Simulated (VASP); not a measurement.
**InPt in VASP: the effect of strain**

The system is InPt.

```xyz
2
Lattice="1.5824 0.9136 4.1555 -1.5824 0.9136 4.1555 0.0000 -1.8272 4.1555" Properties=species:S:1:pos:R:3 pbc="T T T"
Pt    0.0000    0.0000    0.0000
In    0.0000    0.0000    6.2332
```

The cell comes from a database or a generator and needn't be the stable form of this composition.

The cell isn't the ideal one: strain = -0.04.

Alike in all runs:

| Property | Result |
| --- | --- |
| Program | VASP 6.6.1 |
| Task | relaxation of the atoms |
| Functional | PBE |
| Potentials or basis | VASP PAW PBE potentials, release 64 (Pt, In_d) |
| Cutoff | 520 eV |
| k mesh | 10 × 10 × 10 |
| Occupations | fermi-dirac, width 0.05 eV |
| Spin | no spin polarisation |
| Strain kind | uniaxial_z |
| Further INCAR settings | ALGO = Fast; EDIFF = 1e-06; IBRION = 2; EDIFFG = -0.01; NSW = 60 |

Each run relaxes the cell or the atoms first.

Question: One run gave: pressure -0.4 GPa. Which strain did it use?
A. 0.01
B. -0.04
C. 0.04
D. -0.02
E. 0

Answer: E.

```tsv
strain	pressure (GPa)
-0.04	7.1
-0.02	3.1
-0.01	1.2
0	-0.4
0.01	-1.9
0.02	-3.3
0.04	-5.7
```

Caveats: the relaxation stopped at its first step, so nothing moved.

Timing: 7 timed runs behind this (PBE relaxation; inputs of 2 atoms) needed 2.4 to 3.5 min of wall time each (median 2.7 min), on one MPI rank of Intel Xeon Platinum 8175M (Skylake/Cascade Lake). Launch command: `mpirun -np 1 vasp_std > vasp.out`. The hosts were shared with other jobs, which can slow a run.
